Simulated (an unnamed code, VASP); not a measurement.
# KNi: VASP beside the unnamed code

Aim: how closely do two programs agree when they are given the same cell, functional and k mesh? The cell is invented: other elements were put on sites of a known structure type. It may not be a known or stable phase.

Program: the unnamed code. Level of theory: plane waves, with VASP 6.6.1 beside it; single point at PBE. Results are calculated unless marked as measured.

## Step 1: The starting structure

It takes space group F-43m (No. 216, cubic). The conventional cell has a = 7.668 Å, b = 7.668 Å, c = 7.668 Å, α = 90.00°, β = 90.00°, γ = 90.00°. Nearest to K lie 4 Ni at 3.32 Å. Nearest to Ni lie 4 K at 3.32 Å. Farther neighbours are not listed.

Structure file:

```
K Ni
1.0
     0.00000    3.83385    3.83385
     3.83385    0.00000    3.83385
     3.83385    3.83385    0.00000
K Ni
1 1
Direct
  0.75000 0.75000 0.75000
  0.00000 0.00000 0.00000
```

## Step 2: VASP: single point, PBE

A single point gives forces, pressure and levels at one fixed geometry, so differences don't come from the geometry; what else differs is listed under the comparison.

Lines of VASP's logs that name or quote its potential files are left out.

Input file run.py:

```python
import numpy as np
from ase.calculators.vasp import Vasp
from ase.io import read
from ase.dft.bandgap import bandgap

atoms = read('KNi.xyz')

calc = Vasp(
    xc='pbe',
    pp='PBE',
    prec='Accurate',
    encut=400,
    ediff=1e-06,
    nelm=100,
    ismear=0,
    sigma=0.05,
    lreal=False,
    algo='Normal',
    ispin=2,
    lmaxmix=4,
    lorbit=11,
    lwave=False,
    lcharg=False,
    isif=2,
    pp_version='64',
    setups={'K': '_sv', 'Ni': ''},
    kpts=(6, 6, 6),
    gamma=True,
    txt='vasp.out',
    magmom=[0.0, 1.0],
)
atoms.calc = calc

print("energy (eV):", round(atoms.get_potential_energy(), 6))
print("Fermi level (eV):", round(calc.get_fermi_level(), 4))
print("forces (eV/A):")
print(np.round(atoms.get_forces(), 4))
print("stress (GPa, Voigt, tension positive):", np.round(atoms.get_stress() * 160.21766, 3))
print("magnetic moment (muB):", round(atoms.get_magnetic_moment(), 3))
gap, p1, p2 = bandgap(calc, direct=False)
print("gap on the mesh (eV):", round(gap, 4))
```

Input file KNi.xyz:

```xyz
2
Lattice="0.0000000000 3.8338504416 3.8338504416 3.8338504416 0.0000000000 3.8338504416 3.8338504416 3.8338504416 0.0000000000" Properties=species:S:1:pos:R:3 pbc="T T T"
K      5.7507756624      5.7507756624      5.7507756624
Ni     0.0000000000      0.0000000000      0.0000000000
```

Potentials, in the order of the species: K_sv and Ni (PBE family, release 64).

Run with:

```sh
export ASE_VASP_COMMAND="mpirun -np 1 vasp_std"
python run.py
```

Numbers of over 12 decimals in the logs are rounded to 6 here.

The program printed:

```text
energy (eV): -3.757096
Fermi level (eV): -0.7906
forces (eV/A):
[[-0. -0. -0.]
 [ 0.  0.  0.]]
stress (GPa, Voigt, tension positive): [ 0.018  0.018  0.018  0.    -0.     0.   ]
magnetic moment (muB): 1.0
gap on the mesh (eV): 0.0
```

The INCAR that ASE wrote:

```
ENCUT = 400.000000
SIGMA = 0.050000
EDIFF = 1.00e-06
ALGO = Normal
GGA = PE
PREC = Accurate
ISIF = 2
ISMEAR = 0
ISPIN = 2
LMAXMIX = 4
LORBIT = 11
NELM = 100
MAGMOM = 1*0.0000 1*1.0000
LCHARG = .FALSE.
LWAVE = .FALSE.
LREAL = .FALSE.
```

ASE turned this into the KPOINTS:

```
KPOINTS created by Atomic Simulation Environment
0
Gamma
6 6 6
0 0 0
```

OUTCAR, selected parts (step 2):

```text
ion  position               nearest neighbor table
   1  0.750  0.750  0.750-   2 3.32   2 3.32   2 3.32   2 3.32
   2  0.000  0.000  0.000-   1 3.32   1 3.32   1 3.32   1 3.32

  LATTYP: Found a face centered cubic cell.
 ALAT       =     7.6677008832

 Subroutine GETGRP returns: Found 24 space group operations
 (whereof 24 operations were pure point group operations)

The static configuration has the point symmetry T_d .

 Found     16 irreducible k-points:

   k-points           NKPTS =     16   k-points in BZ     NKDIM =     16   number of bands    NBANDS=     14

   dimension x,y,z NGX =    36 NGY =   36 NGZ =   36
   dimension x,y,z NGXF=    72 NGYF=   72 NGZF=   72

   ENCUT  =  400.0 eV  29.40 Ry    5.42 a.u.   8.84  8.84  8.84*2*pi/ulx,y,z

   NELECT =      19.0000    total number of electrons

 k-points in reciprocal lattice and weights: KPOINTS created by Atomic Simulation Env
   0.00000000  0.00000000  0.00000000       0.005
   0.16666667  0.00000000  0.00000000       0.037
   0.33333333  0.00000000  0.00000000       0.037
   0.50000000  0.00000000  0.00000000       0.019
   0.16666667  0.16666667  0.00000000       0.028
   0.33333333  0.16666667  0.00000000       0.111
   0.50000000  0.16666667  0.00000000       0.111
  -0.33333333  0.16666667  0.00000000       0.111
  -0.16666667  0.16666667  0.00000000       0.056
[...]
-0.33333333  0.33333333  0.16666667       0.111
  -0.33333333  0.50000000  0.16666667       0.056

 average (electrostatic) potential at core
       1 -39.0025       2 -91.1754

 E-fermi :  -0.7906

 spin component 1
 k-point     1 :       0.0000    0.0000    0.0000
  band No.  band energies     occupation
    ...
      6      -2.2573      1.00000
      7      -2.2573      1.00000
      8      -1.7638      1.00000
      9      -1.7638      1.00000
     10      -1.7638      1.00000
     11       2.7202      0.00000
     12       2.7202      0.00000
     13       2.7202      0.00000
     14       4.3470      0.00000

 k-point     2 :       0.1667    0.0000    0.0000
  band No.  band energies     occupation
    ...
      6      -2.2568      1.00000
      7      -2.2568      1.00000
      8      -1.7674      1.00000
      9      -1.7611      1.00000
     10      -1.7611      1.00000
     11       1.8990      0.00000
     12       2.7479      0.00000
     13       2.7479      0.00000
     14       5.0367      0.00000

 k-point     3 :       0.3333    0.0000    0.0000
  band No.  band energies     occupation
    ...
      6      -2.2558      1.00000
      7      -2.2558      1.00000
      8      -1.7593      1.00000
      9      -1.7559      1.00000
     10      -1.7559      1.00000
     11       0.7718      0.00000
     12       2.7641      0.00000
     13       2.7641      0.00000
     14       4.8331      0.00000

 k-point     4 :       0.5000    0.0000    0.0000
  band No.  band energies     occupation
    ...
      6      -2.2552      1.00000
      7      -2.0224      1.00000
      8      -1.7534      1.00000
      9      -1.7534      1.00000
     10      -1.6903      1.00000
     11       0.1779      0.00000
     12       2.7506      0.00000
     13       2.7507      0.00000
     14       4.6136      0.00000

 k-point     5 :       0.1667    0.1667    0.0000
  band No.  band energies     occupation
    ...
      6      -2.2624      1.00000
      7      -2.2508      1.00000
      8      -1.7750      1.00000
      9      -1.7578      1.00000
     10      -1.7578      1.00000
     11       1.9135      0.00000
     12       2.6323      0.00000
     13       2.6323      0.00000
     14       4.3404      0.00000

 k-point     6 :       0.3333    0.1667    0.0000
  band No.  band energies     occupation
    ...
      6      -2.2569      1.00000
      7      -2.2471      1.00000
      8      -1.7826      1.00000
      9      -1.7524      1.00000
     10      -1.7496      1.00000
     11       1.1266      0.00000
     12       2.4646      0.00000
     13       2.6054      0.00000
     14       4.0084      0.00000

  Total       -0.0129150     -0.0129150     -0.0129150     -0.0000000      0.0000000      0.0000000
  in kB       -0.1835982     -0.1835982     -0.1835982     -0.0000000      0.0000000      0.0000000
  external PRESSURE =      -0.1835982 kB  Pullay stress =       0.0000000 kB

  energy-cutoff  :      400.00
  volume of cell :      112.70
      direct lattice vectors                 reciprocal lattice vectors
     0.000000000  3.833850442  3.833850442    -0.130417190  0.130417190  0.130417190
     3.833850442  0.000000000  3.833850442     0.130417190 -0.130417190  0.130417190
     3.833850442  3.833850442  0.000000000     0.130417190  0.130417190 -0.130417190

 POSITION                                       TOTAL-FORCE (eV/Angst)
 -----------------------------------------------------------------------------------
      5.75078      5.75078      5.75078        -0.000000     -0.000000     -0.000000
      0.00000      0.00000      0.00000         0.000000      0.000000      0.000000
 -----------------------------------------------------------------------------------
    total drift:                                0.000000      0.000000      0.000000

  FREE ENERGIE OF THE ION-ELECTRON SYSTEM (eV)
  ---------------------------------------------------
  free  energy   TOTEN  =        -3.7683163691 eV

  energy  without entropy=       -3.7458761664  energy(sigma->0) =       -3.75709627

 total charge
# of ion       s       p       d       tot
------------------------------------------
    1        1.966   5.563   0.023   7.552
    2        0.594   0.005   8.304   8.904
--------------------------------------------------
tot          2.560   5.569   8.327  16.456

 magnetization (x)
# of ion       s       p       d       tot
------------------------------------------
    1       -0.001  -0.001  -0.002  -0.004
    2        0.013  -0.001   0.995   1.008
--------------------------------------------------
tot          0.011  -0.001   0.993   1.003

[... 6 further parts left out ...]
```

## Step 3: unnamed code: single point, PBE

The unnamed code runs on its default PAW (the set named soft_2) files.

The same cell, functional, mesh and smearing now go to the unnamed code, which takes its cutoff from its data sets.

Input file input.yaml:

```yaml
crystal:
  lattice:
    - [0.0, 3.8338504416, 3.8338504416]
    - [3.8338504416, 0.0, 3.8338504416]
    - [3.8338504416, 3.8338504416, 0.0]
  atoms:
    - { symbol: K, position: [0.75, 0.75, 0.75] }
    - { symbol: Ni, position: [0.0, 0.0, 0.0], spin: 1.0 }
hamiltonian:
  xc: pbe
  pseudopotentials: { kind: paw }
magnetization:
  spin_polarized: true
kpoints:
  mp_grid: { grid: [6, 6, 6] }
scf:
  occupations: { method: gaussian, width: 0.05 }
  n_extra_bands: 4
output:
  forces: true
  stress: true
  eigenvalues: true
```

Run with:

```sh
dft run input.yaml --threads 2 --pin off --max-ram 4608MiB --backend cpu --events-out ev --progress --plain --runs-dir out
```

The program printed:

```text
scf.n_extra_bands = 4 over 14 filled bands (N_el = 27.0): the run solves 18 bands
Engine: dft, aarch64-unknown-linux-gnu
Pseudopotentials: kind: paw
Pseudopotential: K, paw, valence charge 9, recommended cutoff 420 eV (normal), K.paw
Pseudopotential: Ni, paw, valence charge 18, recommended cutoff 420 eV (normal), Ni.paw
Functional definition: PBE
  parameter kappa = 0.804
  parameter beta = 0.066725
  exchange = pbe_x(kappa = kappa, mu = beta*pi^2/3)
  correlation = pbe_c(beta = beta)
Crystal: 2 atoms, lattice volume = 112.703 Å³
Basis set: ecut = 420 eV, 2229 PW (Γ), exchange–correlation on 80×80×80 points (8 copies of the dense FFT grid, shifted against one another)
Bands: 18, of which v1, the nominal top of the filled ones, is band 14 counted from 1 (13 counted from 0)
Symmetry: 24 space group operations
Space group: F-43m (ITA 216), of the structure as read, at distance tolerance 4.8e-5 Å
Magnetic group: BNS 216.74 (UNI 1576), of the structure as read, at distance tolerance 4.8e-5 Å
k-points: 16 of 216 (time reversal used)
Non-local potential: K, projectors of the file, l = 0: 3, l = 1: 2, l = 2: 2
Non-local potential: Ni, projectors of the file, l = 0: 3, l = 1: 2, l = 2: 3, l = 3: 1
PAW form: soft (Blöchl's): semilocal exchange-correlation on the pseudo side does not see the compensation charge
PAW one-centre angular grid: K, 110 points (default); XC on 64 Gauss nodes
PAW one-centre angular grid: Ni, 590 points (default); XC on 64 Gauss nodes
Initial density: superposition of atomic densities (chi_scale 0.1, normalization cell, long waves kept (reshape's long-wave potential 0.00 eV rms))
Starting moments: Σ|m| = 1 μB on 1 of 2 sites
Initial wavefunctions: pseudopotential atomic-orbital guess
Functional: x = pbe(κ = 0.804, μ = 0.219515), c = pbe(β = 0.066725)
iter 1 solved again at ethr=1.54e-3 eV; its pass at ethr=3.10e-3 eV (dr2=4.15e-1 eV) is discarded
SCF iter   1: F=—  HF=-7373.427366 eV  |F-HF|=—  |Δ(HF+E_count)|=         —  Δρ=1.44e-2 (↑1.44e-2 ↓1.22e-2)  dr2=4.17e-1  dr2_m=1.10e-1  M=1.037 μB ∫|m|=1.315 μB  β_m=0.30  ethr=1.54e-3  ⟨swp⟩=1.0  Hψ=3880  notcnv=0
Mixer restart at iter 1: flushing history
preconditioner: auto → none  [metal: Δε(μ)=0.002 eV  Ē_g=2.781 eV  σ=0.050 eV  W_gap=0.02  n_scr=14 (ndim 8)  ℏωp=11.6 eV  f_vac=0.243  D(μ)=27.72/eV (n_scr^D=536)  sad-step TF]
SCF iter   2: F=—  HF=-7373.718067 eV  |F-HF|=—  |Δ(HF+E_count)|=   2.91e-1  Δρ=1.25e-2 (↑1.25e-2 ↓9.71e-3)  dr2=4.65e-1  dr2_m=1.87e-2  M=1.000 μB ∫|m|=1.178 μB  β_m=0.58  ethr=1.54e-3  ⟨swp⟩=2.0  Hψ=681  notcnv=0
SCF iter   3: F=—  HF=-7374.506600 eV  |F-HF|=—  |Δ(HF+E_count)|=   7.89e-1  Δρ=1.58e-2 (↑5.29e-3 ↓1.58e-2)  dr2=1.08e-1  dr2_m=5.75e-2  M=1.000 μB ∫|m|=1.175 μB  β_m=0.59  ethr=1.54e-3  ⟨swp⟩=2.9  Hψ=1196  notcnv=0
SCF iter   4: F=—  HF=-7374.666780 eV  |F-HF|=—  |Δ(HF+E_count)|=   1.60e-1  Δρ=1.21e-2 (↑5.74e-3 ↓1.21e-2)  dr2=1.70e-1  dr2_m=2.38e-2  M=1.000 μB ∫|m|=1.101 μB  β_m=0.80  ethr=3.99e-4  ⟨swp⟩=2.5  Hψ=1372  notcnv=0
SCF iter   5: F=—  HF=-7374.772265 eV  |F-HF|=—  |Δ(HF+E_count)|=   1.05e-1  Δρ=5.37e-3 (↑5.37e-3 ↓2.89e-3)  dr2=3.15e-2  dr2_m=4.20e-3  M=1.000 μB ∫|m|=1.119 μB  β_m=0.64  ethr=3.99e-4  ⟨swp⟩=3.0  Hψ=1251  notcnv=0
SCF iter   6: F=—  HF=-7374.758385 eV  |F-HF|=—  |Δ(HF+E_count)|=   1.39e-2  Δρ=2.18e-3 (↑1.22e-3 ↓2.18e-3)  dr2=1.36e-3  dr2_m=2.26e-3  M=1.000 μB ∫|m|=1.102 μB  β_m=0.82  ethr=1.16e-4  ⟨swp⟩=2.1  Hψ=1101  notcnv=0
SCF iter   7: F=—  HF=-7374.760482 eV  |F-HF|=—  |Δ(HF+E_count)|=   2.10e-3  Δρ=1.88e-3 (↑2.05e-4 ↓1.88e-3)  dr2=4.43e-3  dr2_m=7.54e-4  M=1.000 μB ∫|m|=1.096 μB  β_m=0.91  ethr=5.04e-6  ⟨swp⟩=2.0  Hψ=909  notcnv=0
SCF iter   8: F=—  HF=-7374.761221 eV  |F-HF|=—  |Δ(HF+E_count)|=   7.39e-4  Δρ=6.27e-4 (↑2.69e-5 ↓6.27e-4)  dr2=3.78e-4  dr2_m=9.68e-5  M=1.000 μB ∫|m|=1.094 μB  β_m=0.96  ethr=5.04e-6  ⟨swp⟩=2.0  Hψ=764  notcnv=0
SCF iter   9: F=—  HF=-7374.761290 eV  |F-HF|=—  |Δ(HF+E_count)|=   6.91e-5  Δρ=3.06e-4 (↑3.62e-5 ↓3.06e-4)  dr2=1.04e-4  dr2_m=1.98e-5  M=1.000 μB ∫|m|=1.094 μB  β_m=0.94  ethr=1.40e-6  ⟨swp⟩=1.6  Hψ=642  notcnv=0
SCF iter  10: F=—  HF=-7374.761311 eV  |F-HF|=—  |Δ(HF+E_count)|=   2.04e-5  Δρ=5.05e-5 (↑7.02e-6 ↓5.05e-5)  dr2=3.32e-7  dr2_m=7.13e-7  M=1.000 μB ∫|m|=1.094 μB  β_m=0.88  ethr=3.87e-7  ⟨swp⟩=2.0  Hψ=764  notcnv=0
SCF iter  11: F=—  HF=-7374.761312 eV  |F-HF|=—  |Δ(HF+E_count)|=   1.12e-6  Δρ=3.70e-6 (↑2.18e-6 ↓3.70e-6)  dr2=2.76e-8  dr2_m=8.83e-10  M=1.000 μB ∫|m|=1.094 μB  β_m=0.94  ethr=1.23e-9  ⟨swp⟩=2.5  Hψ=972  notcnv=0
SCF iter  12: F=-7374.761312 eV  HF=-7374.761312 eV  |F-HF|=5.73e-11  |Δ(HF+E_count)|=  9.10e-10  Δρ=2.35e-7 (↑9.61e-8 ↓2.35e-7)  dr2=1.01e-10  dr2_m=1.62e-11  M=1.000 μB ∫|m|=1.094 μB  ethr=1.02e-10  ⟨swp⟩=2.0  Hψ=1629  notcnv=0
SCF 1 converged in 12 iterations: F = -7374.761312 eV  dr2 = 1.01e-10
  greatest PAW one-centre occupation: 1.002 electrons in one spin orbital (limit 2), on the Ni atom at site 1 (counted from 0), in its partial waves of l = 1
Symmetry: 4 space group operations
k-points: 36 of 216 (time reversal used)
Initial density: read from a saved state, or passed on in memory by an earlier SCF of this step, an earlier step, the calling program or the single point that the run made first
Starting moments: Σ|m| = 1 μB on 1 of 2 sites; this step starts from the density that it was given
Initial wavefunctions: those read from a saved state, or passed on in memory by an earlier step or the calling program
iter 1 solved again at ethr=1.00e-12 eV; its pass at ethr=3.70e-6 eV (dr2=9.84e-11 eV) is discarded
SCF iter   1: F=—  HF=-7374.761312 eV  |F-HF|=—  |Δ(HF+E_count)|=         —  Δρ=2.34e-7 (↑9.00e-8 ↓2.34e-7)  dr2=9.85e-11  dr2_m=1.61e-11  M=1.000 μB ∫|m|=1.094 μB  ethr=1.00e-12  ⟨swp⟩=1.0  Hψ=8335  notcnv=0
preconditioner: auto → none  [metal: Δε(μ)=0.004 eV  Ē_g=8.448 eV  σ=0.050 eV  W_gap=0.05  n_scr=14 (ndim 8)  ℏωp=14.4 eV  f_vac=0.373  D(μ)=17.25/eV (n_scr^D=282)]
an SCF along what the orbitals of the run's state read of its open shells (or to have them read: on a GPU, or by another smearing), with 20 of the crystal's symmetry operations given up (36 k-points in place of 16), reached no lower state that the run goes on to. This is no proof of a minimum
Symmetry: 3 space group operations
k-points: 40 of 216 (time reversal used)
iter 1 solved again at ethr=2.13e-10 eV; its pass at ethr=3.70e-6 eV (dr2=5.76e-8 eV) is discarded
SCF iter   1: F=—  HF=-7374.761312 eV  |F-HF|=—  |Δ(HF+E_count)|=         —  Δρ=2.41e-7 (↑8.99e-8 ↓2.41e-7)  dr2=1.00e-10  dr2_m=1.69e-11  M=1.000 μB ∫|m|=1.094 μB  ethr=2.13e-10  ⟨swp⟩=1.1  Hψ=15940  notcnv=0
SCF iter   2: F=—  HF=-7374.756978 eV  |F-HF|=—  |Δ(HF+E_count)|=   4.33e-3  Δρ=1.24e-3 (↑5.47e-4 ↓1.24e-3)  dr2=4.04e-4  dr2_m=2.67e-4  M=1.000 μB ∫|m|=1.087 μB  ethr=3.70e-6  ⟨swp⟩=1.0  Hψ=9213  notcnv=0
SCF iter   3: F=—  HF=-7374.761306 eV  |F-HF|=—  |Δ(HF+E_count)|=   4.33e-3  Δρ=1.63e-4 (↑5.05e-5 ↓1.63e-4)  dr2=1.08e-5  dr2_m=4.22e-6  M=1.000 μB ∫|m|=1.094 μB  ethr=3.70e-6  ⟨swp⟩=1.0  Hψ=3763  notcnv=0
an SCF along what the orbitals of the run's state read of its open shells (or to have them read: on a GPU, or by another smearing), with 21 of the crystal's symmetry operations given up (40 k-points in place of 16), reached no lower state that the run goes on to. This is no proof of a minimum
SCF converged after 12 iterations
Magnetization: 1.0000 μB (14.0000 up, 13.0000 down)
Absolute magnetization: 1.0932 μB (∫|ρ↑−ρ↓|, with the PAW one-centre terms)
Spin contamination: 0.0098 ħ² per cell (⟨S²⟩ above its minimum at these occupations)
Per-site moments (μB) at R_I (Å): [(-0.0076438, 1.369587), (1.036102, 1.369587)]
Free energy (F): -7374.761312 eV
Harris-Foulkes:  -7374.761312 eV  (|F-HF|=5.73e-11)
Internal energy: -7374.739746 eV  (E = F + TS)
E sigma→0 (E₀):  -7374.750529 eV
Entropy (-TS):   -0.021566 eV (-10.783 meV/atom)
Fermi energy:    1.378760 eV
--- Per-component energies (eV) ---
  E_band       = -702.026112
  E_kinetic    = 534.217164
  E_local      = -6833.429753  (includes V_loc(G=0)·N_el)
  E_nonlocal   = 660.048184
  E_hartree    = 2887.595310
  E_xc         = -214.750409
  E_vxc        = -266.967504  (∫ρ·V_xc dr)
  E_paw        = -2420.883830  (= ΣΔE_a)
  E_vpaw       = -571.086067  (= ΣTr[D̂ρ^β])
  E_aug_tail   = 0.000539  (compensation charges beyond the density's cutoff)
  E_ewald      = -1987.536951
  E_smearing   = -0.021566  (= −TS)
  E_closure    = 0.000000  (closes the sum)
  Σ components = -7374.761312   (vs F -7374.761312, Δ=0.00e0)
--- Forces (eV/Å), atoms counted from 1 ---
  atom   1  K     -0.00000000     0.00000000    -0.00000000
  atom   2  Ni     0.00000000    -0.00000000     0.00000000
  max |Σ_I F_I| component: 8.10e-18 eV/Å
--- Stress (GPa, compression-positive) ---
        0.034907       0.000000       0.000000
        0.000000       0.034907      -0.000000
        0.000000      -0.000000       0.034907
  P = ⅓ Tr σ = 0.0349 GPa (0.349 kbar)
--- Band table (eV; the first three rows and the last of 32) ---
  k-point 0 ↑: bands = [... 10 lower, -0.1976, 0.3496, 0.3496, 0.3496, 4.7809, 4.7809, 4.7809, 6.3996]
  k-point 1 ↑: bands = [... 10 lower, -0.1972, 0.3456, 0.3522, 0.3522, 3.9586, 4.8081, 4.8081, 7.0423]
  k-point 2 ↑: bands = [... 10 lower, -0.1962, 0.3521, 0.3575, 0.3575, 2.8326, 4.8238, 4.8238, 6.8958]
  k-point 15 ↓: bands = [... 10 lower, 0.8808, 0.9103, 1.3263, 1.4173, 2.8277, 3.7558, 3.9377, 5.7549]
```

It took 48 s on 2 threads of Arm Neoverse N1, shared host; peak memory 0.66 GiB.

In the SCF lines HF is the Harris–Foulkes energy and dr2 the Hartree energy of the density residual, in eV; the loop may stop once dr2 is under the threshold and the program's other checks hold. Hψ counts applications of the Hamiltonian.

The run ends at a pressure of 0.03 GPa.

## Step 4: Side by side

Known differences besides the potentials themselves: the data sets hold 27 valence electrons in the unnamed code (default PAW (the set named soft_2) files) and 19 in VASP; the cutoff is 420 eV in the unnamed code and 400 eV in VASP; VASP leaves aspherical gradient terms in its spheres out (LASPH is not set), the unnamed code keeps them; site moments are counted in spheres of each program's own size. Total energies have different zeros and are not compared.

Compared:

```csv
quantity,unnamed code,VASP,difference
pressure (GPa),0.03,-0.02,+0.05
total moment (μB),1.00,1.00,0.00
moment on Ni2 (μB),1.04,1.01,+0.03
```

## Step 5: Results

* difference in total moment (single point, PBE): 0 μB

In words: The difference in total moment is 0 μB (single point, PBE). Such differences can come from data sets, numerical settings and the points named under the comparisons, not from the functional's error against experiment.

[Lines on the potential files, build, host, timing and source positions are cut from VASP's logs without a mark.]

[Logs are printed without paths, hosts, clocks, repeated set-up lines and the standing remarks that a program may print on its own settings, such as how far it seeks lower states.]

[Hosts, paths, dates, database ids (printed as entryN), source tags and the programs' standing remarks are cut or masked in the printed files.]
